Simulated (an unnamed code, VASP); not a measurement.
# Cross-check of SmY between VASP and the unnamed code

Aim: how closely do two programs agree when they are given the same cell, functional and k mesh? The cell is invented: As first built, before any earlier steps moved the atoms (in the runner's words): it takes the Sm structure with some of its atoms replaced by other elements, volume scaled by an estimate. It may not be a known or stable phase. The cell is taken from a series of VASP runs on this material, whose earlier steps may have relaxed, scaled or displaced it; both programs get it as it stands.

Program: the unnamed code. Level of theory: plane waves, with VASP 6.6.1 beside it; relaxation of cell and atoms at LDA. Results are calculated unless marked as measured.

In doubt: a part-filled 4f shell, where there is one, can sit in one of many states, so energies may not be the lowest and differences between runs may mislead; derivatives with an open 4f shell can jump between states, which bears on forces and vibrations.

### 1. Starting point

It takes space group P4/mmm (No. 123, tetragonal). Conventional cell: a = 3.435 Å, b = 3.435 Å, c = 5.032 Å, α = 90.00°, β = 90.00°, γ = 90.00°. Nearest to Sm lie 4 Sm at 3.44 Å and 8 Y at 3.50 Å. Nearest to Y lie 4 Y at 3.44 Å and 8 Sm at 3.50 Å. As first built, before any earlier steps moved the atoms (in the runner's words): sites of the Sm structure (space group 139) filled with other elements, volume scaled by an estimate. Farther neighbours are not listed.

Coordinates:

```xyz
2
Lattice="3.4352 0.0000 0.0000 0.0000 3.4352 0.0000 0.0000 0.0000 5.0320" Properties=species:S:1:pos:R:3 pbc="T T T"
Sm    1.7176    1.7176    2.5160
Y     0.0000    0.0000    0.0000
```

### 2. VASP: relaxation of cell and atoms, LDA

The relaxed volume is the usual yardstick between codes: its relative difference is about their pressure difference at one cell divided by the bulk modulus.

Lines of VASP's logs that name or quote its potential files are left out.

INCAR

```
SYSTEM = SmY
PREC = Accurate
ENCUT = 450
EDIFF = 1E-06
NELM = 100
ISMEAR = 1
SIGMA = 0.2
LREAL = .FALSE.
ALGO = Normal
GGA = CA
ISPIN = 2
MAGMOM = 5 0
LMAXMIX = 6
LORBIT = 11
LWAVE = .FALSE.
LCHARG = .FALSE.
IBRION = 2
NSW = 60
ISIF = 3
EDIFFG = -0.01
```

POSCAR

```
SmY
1.0
    3.4352297197      0.0000000000      0.0000000000
    0.0000000000      3.4352297197      0.0000000000
    0.0000000000      0.0000000000      5.0320088407
Sm Y
1 1
Direct
    0.5000000000      0.5000000000      0.5000000000
    0.0000000000      0.0000000000      0.0000000000
```

KPOINTS

```
Automatic mesh
0
Gamma
6 6 4
0 0 0
```

Potentials, in the order of the species: Sm and Y_sv (PBE family, release 64).

The run is started by

```bash
$ mpirun -np 1 vasp_std
```

Numbers of over 12 decimals in the logs are rounded to 6 here.

What it wrote:

```text
[banner, memory and clock lines left out]
running    1 mpi-ranks, on    1 nodes
 distrk:  each k-point on    1 cores,    1 groups
 distr:  one band on    1 cores,    1 groups

 POSCAR found type information on POSCAR SmY
 POSCAR found :  2 types and       2 ions
|                                                                             |
|               ----> ADVICE to this user running VASP <----                  |
|                                                                             |
|     You enforced a specific xc type in the INCAR file but a different       |
|     [... a line on the potential file left out ...]
|     I HOPE YOU KNOW WHAT YOU ARE DOING!                                     |
|                                                                             |

 LDA part: xc-table for (Slater(with rela. corr.)+CA(PZ))
 , standard interpolation
 POSCAR, INCAR and KPOINTS ok, starting setup
 FFT: planning ... GRIDC
 FFT: planning ... GRID_SOFT
 FFT: planning ... GRID
 WAVECAR not read
 entering main loop
       N       E                     dE             d eps       ncg     rms          rms(c)
DAV:   1     0.165277721417E+03    0.16528E+03   -0.10312E+04  3056   0.444E+03
DAV:   2     0.112172752363E+02   -0.15406E+03   -0.14429E+03  3252   0.412E+02
DAV:   3    -0.124165595819E+02   -0.23634E+02   -0.22572E+02  4116   0.139E+02
DAV:   4    -0.151649941870E+02   -0.27484E+01   -0.26032E+01  4712   0.368E+01
DAV:   5    -0.154446645425E+02   -0.27967E+00   -0.26699E+00  4256   0.102E+01    0.363E+01
DAV:   6    -0.174882072901E+02   -0.20435E+01   -0.65802E+00  4184   0.445E+01    0.289E+01
DAV:   7    -0.271957820478E+02   -0.97076E+01   -0.44191E+01  3748   0.923E+01    0.933E+01
DAV:   8    -0.177930010483E+02    0.94028E+01   -0.77108E+00  3844   0.324E+01    0.493E+01
DAV:   9    -0.162745188365E+02    0.15185E+01   -0.51214E+00  4276   0.261E+01    0.206E+01
DAV:  10    -0.166499012461E+02   -0.37538E+00   -0.12647E+00  4408   0.115E+01    0.355E+01
DAV:  11    -0.164503408012E+02    0.19956E+00   -0.14189E-01  4464   0.533E+00    0.253E+01
DAV:  12    -0.164387161425E+02    0.11625E-01   -0.40685E-02  4300   0.332E+00    0.208E+01
DAV:  13    -0.163937757552E+02    0.44940E-01   -0.38027E-02  4036   0.389E+00    0.144E+01
DAV:  14    -0.164536920129E+02   -0.59916E-01   -0.21894E-01  4076   0.103E+01    0.872E+00
DAV:  15    -0.163958929709E+02    0.57799E-01   -0.53897E-02  4024   0.504E+00    0.726E+00
DAV:  16    -0.163896113923E+02    0.62816E-02   -0.51178E-02  4056   0.469E+00    0.511E+00
DAV:  17    -0.163941683009E+02   -0.45569E-02   -0.11493E-02  4744   0.156E+00    0.270E+00
DAV:  18    -0.163904132774E+02    0.37550E-02   -0.40895E-03  4232   0.133E+00    0.138E+00
DAV:  19    -0.163899793611E+02    0.43392E-03   -0.62577E-04  4704   0.393E-01    0.869E-01
DAV:  20    -0.163895937951E+02    0.38557E-03   -0.49362E-04  4060   0.477E-01    0.327E-01
DAV:  21    -0.163895508138E+02    0.42981E-04   -0.24506E-04  4704   0.296E-01    0.411E-01
DAV:  22    -0.163895353713E+02    0.15442E-04   -0.89900E-05  4696   0.159E-01    0.239E-01
DAV:  23    -0.163895391754E+02   -0.38041E-05   -0.35603E-05  4656   0.673E-02    0.142E-01
DAV:  24    -0.163895395550E+02   -0.37964E-06   -0.56607E-06  3176   0.491E-02
   1 F= -.16389540E+02 E0= -.16388503E+02  d E =-.163895E+02  mag=     6.3854
[...]
2 F= -.16389529E+02 E0= -.16388487E+02  d E =0.107613E-04  mag=     6.3931
[...]
3 F= -.16389576E+02 E0= -.16388546E+02  d E =-.360081E-04  mag=     6.3888
[...]
4 F= -.16389573E+02 E0= -.16388544E+02  d E =-.334900E-04  mag=     6.3906
 curvature:  -0.20 expect dE=-0.201E-04 dE for cont linesearch -0.141E-04
 ZBRENT: bisectioning
 opt :   0.8101  next Energy=   -16.389606 (dE=-0.660E-04)
 bond charge predicted
       N       E                     dE             d eps       ncg     rms          rms(c)
DAV:   1    -0.163925390674E+02   -0.29654E-02   -0.57401E-03  4364   0.136E+00    0.147E+00
DAV:   2    -0.167854681291E+02   -0.39293E+00   -0.57721E-01  3472   0.146E+01    0.181E+01
DAV:   3    -0.163869425142E+02    0.39853E+00   -0.47109E-01  3548   0.129E+01    0.633E-01
DAV:   4    -0.163893270204E+02   -0.23845E-02   -0.24792E-02  4336   0.741E-01    0.279E-01
DAV:   5    -0.163895406466E+02   -0.21363E-03   -0.22945E-03  3900   0.164E-01    0.203E-01
DAV:   6    -0.163895785655E+02   -0.37919E-04   -0.30840E-04  4236   0.840E-02    0.193E-01
DAV:   7    -0.163895664713E+02    0.12094E-04   -0.58357E-05  3932   0.679E-02    0.150E-01
DAV:   8    -0.163895617658E+02    0.47055E-05   -0.12675E-05  3692   0.356E-02    0.117E-01
DAV:   9    -0.163895597920E+02    0.19739E-05   -0.16163E-05  4016   0.897E-02    0.827E-02
DAV:  10    -0.163895578536E+02    0.19384E-05   -0.51057E-06  3384   0.279E-02    0.517E-02
DAV:  11    -0.163895563180E+02    0.15356E-05   -0.33121E-06  2160   0.431E-02    0.343E-02
DAV:  12    -0.163895562598E+02    0.58238E-07   -0.43343E-07  1896   0.160E-02
   5 F= -.16389556E+02 E0= -.16388532E+02  d E =-.167048E-04  mag=     6.3920
 curvature:  -0.47 expect dE=-0.167E-05 dE for cont linesearch -0.140E-05
 trial: gam= 0.00000 g(F)=  0.110E-63 g(S)=  0.356E-05 ort =-0.324E-04 (trialstep = 0.962E+00)
 search vector abs. value=  0.356E-05
 reached required accuracy - stopping structural energy minimisation
```

OUTCAR, selected parts (step 2):

```text
ion  position               nearest neighbor table
   1  0.500  0.500  0.500-   2 3.50   2 3.50   2 3.50   2 3.50   2 3.50   2 3.50   2 3.50   2 3.50

  LATTYP: Found a simple tetragonal cell.
 ALAT       =     3.4352297197
 C/A-ratio  =     1.4648245536

 Subroutine GETGRP returns: Found 16 space group operations
 (whereof 16 operations were pure point group operations)

The static configuration has the point symmetry D_4h.

 Found     30 irreducible k-points:

   k-points           NKPTS =     30   k-points in BZ     NKDIM =     30   number of bands    NBANDS=     20

   dimension x,y,z NGX =    24 NGY =   24 NGZ =   36
   dimension x,y,z NGXF=    48 NGYF=   48 NGZF=   72

   ENCUT  =  450.0 eV  33.07 Ry    5.75 a.u.   5.94  5.94  8.70*2*pi/ulx,y,z

   NELECT =      27.0000    total number of electrons

 k-points in reciprocal lattice and weights: Automatic mesh
   0.00000000  0.00000000  0.00000000       0.007
   0.16666667  0.00000000  0.00000000       0.028
   0.33333333  0.00000000  0.00000000       0.028
   0.50000000  0.00000000  0.00000000       0.014
   0.16666667  0.16666667  0.00000000       0.028
   0.33333333  0.16666667  0.00000000       0.056
   0.50000000  0.16666667  0.00000000       0.028
   0.33333333  0.33333333  0.00000000       0.028
   0.50000000  0.33333333  0.00000000       0.028
[...]
0.50000000  0.33333333  0.50000000       0.028
   0.50000000  0.50000000  0.50000000       0.007

 average (electrostatic) potential at core
       1 -40.4948       2 -36.7434

 E-fermi :   3.2820

 spin component 1
 k-point     1 :       0.0000    0.0000    0.0000
  band No.  band energies     occupation
    ...
     14       3.1506      0.94402
     15       3.1506      0.94402
     16       3.1975      0.82462
     17       3.1990      0.81992
     18       3.1990      0.81992
     19       4.9660     -0.00000
     20       5.2696     -0.00000

 k-point     2 :       0.1667    0.0000    0.0000
  band No.  band energies     occupation
    ...
     14       3.1151      0.99839
     15       3.1624      0.91927
     16       3.1809      0.87322
     17       3.1924      0.84036
     18       3.1939      0.83570
     19       4.7770     -0.00000
     20       5.2829     -0.00000

 k-point     3 :       0.3333    0.0000    0.0000
  band No.  band energies     occupation
    ...
     13       3.1039      1.00970
     14       3.1606      0.92329
     15       3.1667      0.90936
     16       3.2064      0.79615
     17       3.2671      0.56288
     18       3.2972      0.43616
     19       4.0005     -0.00000
     20       4.3809     -0.00000

 k-point     4 :       0.5000    0.0000    0.0000
  band No.  band energies     occupation
    ...
     11       2.7966      1.00159
     12       2.9157      1.01325
     13       3.0795      1.02641
     14       3.1446      0.95530
     15       3.1527      0.93987
     16       3.2980      0.43247
     17       3.3218      0.33524
     18       3.4538     -0.00360
     19       3.9483     -0.00001
     20       4.0669     -0.00000

 k-point     5 :       0.1667    0.1667    0.0000
  band No.  band energies     occupation
    ...
     13       3.0729      1.02924
     14       3.1161      0.99727
     15       3.1250      0.98608
     16       3.1353      0.97111
     17       3.2025      0.80878
     18       3.3315      0.29770
     19       4.3143     -0.00000
     20       4.8248     -0.00000

 k-point     6 :       0.3333    0.1667    0.0000
  band No.  band energies     occupation
    ...
     13       3.0748      1.02849
     14       3.0766      1.02771
     15       3.1188      0.99404
     16       3.1385      0.96594
     17       3.2486      0.63936
     18       3.6649     -0.01043
     19       3.7535     -0.00214
     20       3.9045     -0.00005

  Total       -0.0081789     -0.0081789     -0.0037078      0.0000000      0.0000000      0.0000000
  in kB       -0.2197780     -0.2197780     -0.0996341      0.0000000      0.0000000      0.0000000
  external PRESSURE =      -0.1797301 kB  Pullay stress =       0.0000000 kB

  energy-cutoff  :      450.00
  volume of cell :       59.62
      direct lattice vectors                 reciprocal lattice vectors
     3.439526627  0.000000000  0.000000000     0.290737682  0.000000000  0.000000000
     0.000000000  3.439526627  0.000000000     0.000000000  0.290737682  0.000000000
     0.000000000 -0.000000000  5.039901352     0.000000000  0.000000000  0.198416582

 POSITION                                       TOTAL-FORCE (eV/Angst)
 -----------------------------------------------------------------------------------
      1.71976      1.71976      2.51995         0.000000      0.000000      0.000000
      0.00000      0.00000      0.00000         0.000000     -0.000000      0.000000
 -----------------------------------------------------------------------------------
    total drift:                                0.000000      0.000000     -0.000000

  FREE ENERGIE OF THE ION-ELECTRON SYSTEM (eV)
  ---------------------------------------------------
  free  energy   TOTEN  =       -16.3895562598 eV

  energy  without entropy=      -16.3864836412  energy(sigma->0) =      -16.38853205

 reached required accuracy - stopping structural energy minimisation

 total charge
# of ion       s       p       d       f       tot
--------------------------------------------------
    1        2.078   5.542   0.556   5.473  13.649
    2        2.326   6.200   1.056   0.011   9.592
--------------------------------------------------
tot          4.404  11.741   1.611   5.484  23.240

 magnetization (x)
# of ion       s       p       d       f       tot
--------------------------------------------------
    1        0.000  -0.045   0.164   5.454   5.573
    2       -0.002   0.072   0.142   0.004   0.215
--------------------------------------------------
tot         -0.002   0.026   0.306   5.458   5.788

[... 6 further parts left out ...]
```

Without U or exact exchange, f electrons of an open shell come out too delocalised. The PAW data sets were made with PBE, a small mismatch for LDA. The run keeps the 16 symmetry operations of its start, so it cannot find a distortion of lower symmetry.

(Part 1 of 2 ends here.)

[Lines on the potential files, build, host, timing and source positions are cut from VASP's logs without a mark.]

[Logs are printed without paths, hosts, clocks, repeated set-up lines and the standing remarks that a program may print on its own settings, such as how far it seeks lower states.]

[Hosts, paths, dates, database ids (printed as entryN), source tags and the programs' standing remarks are cut or masked in the printed files.]
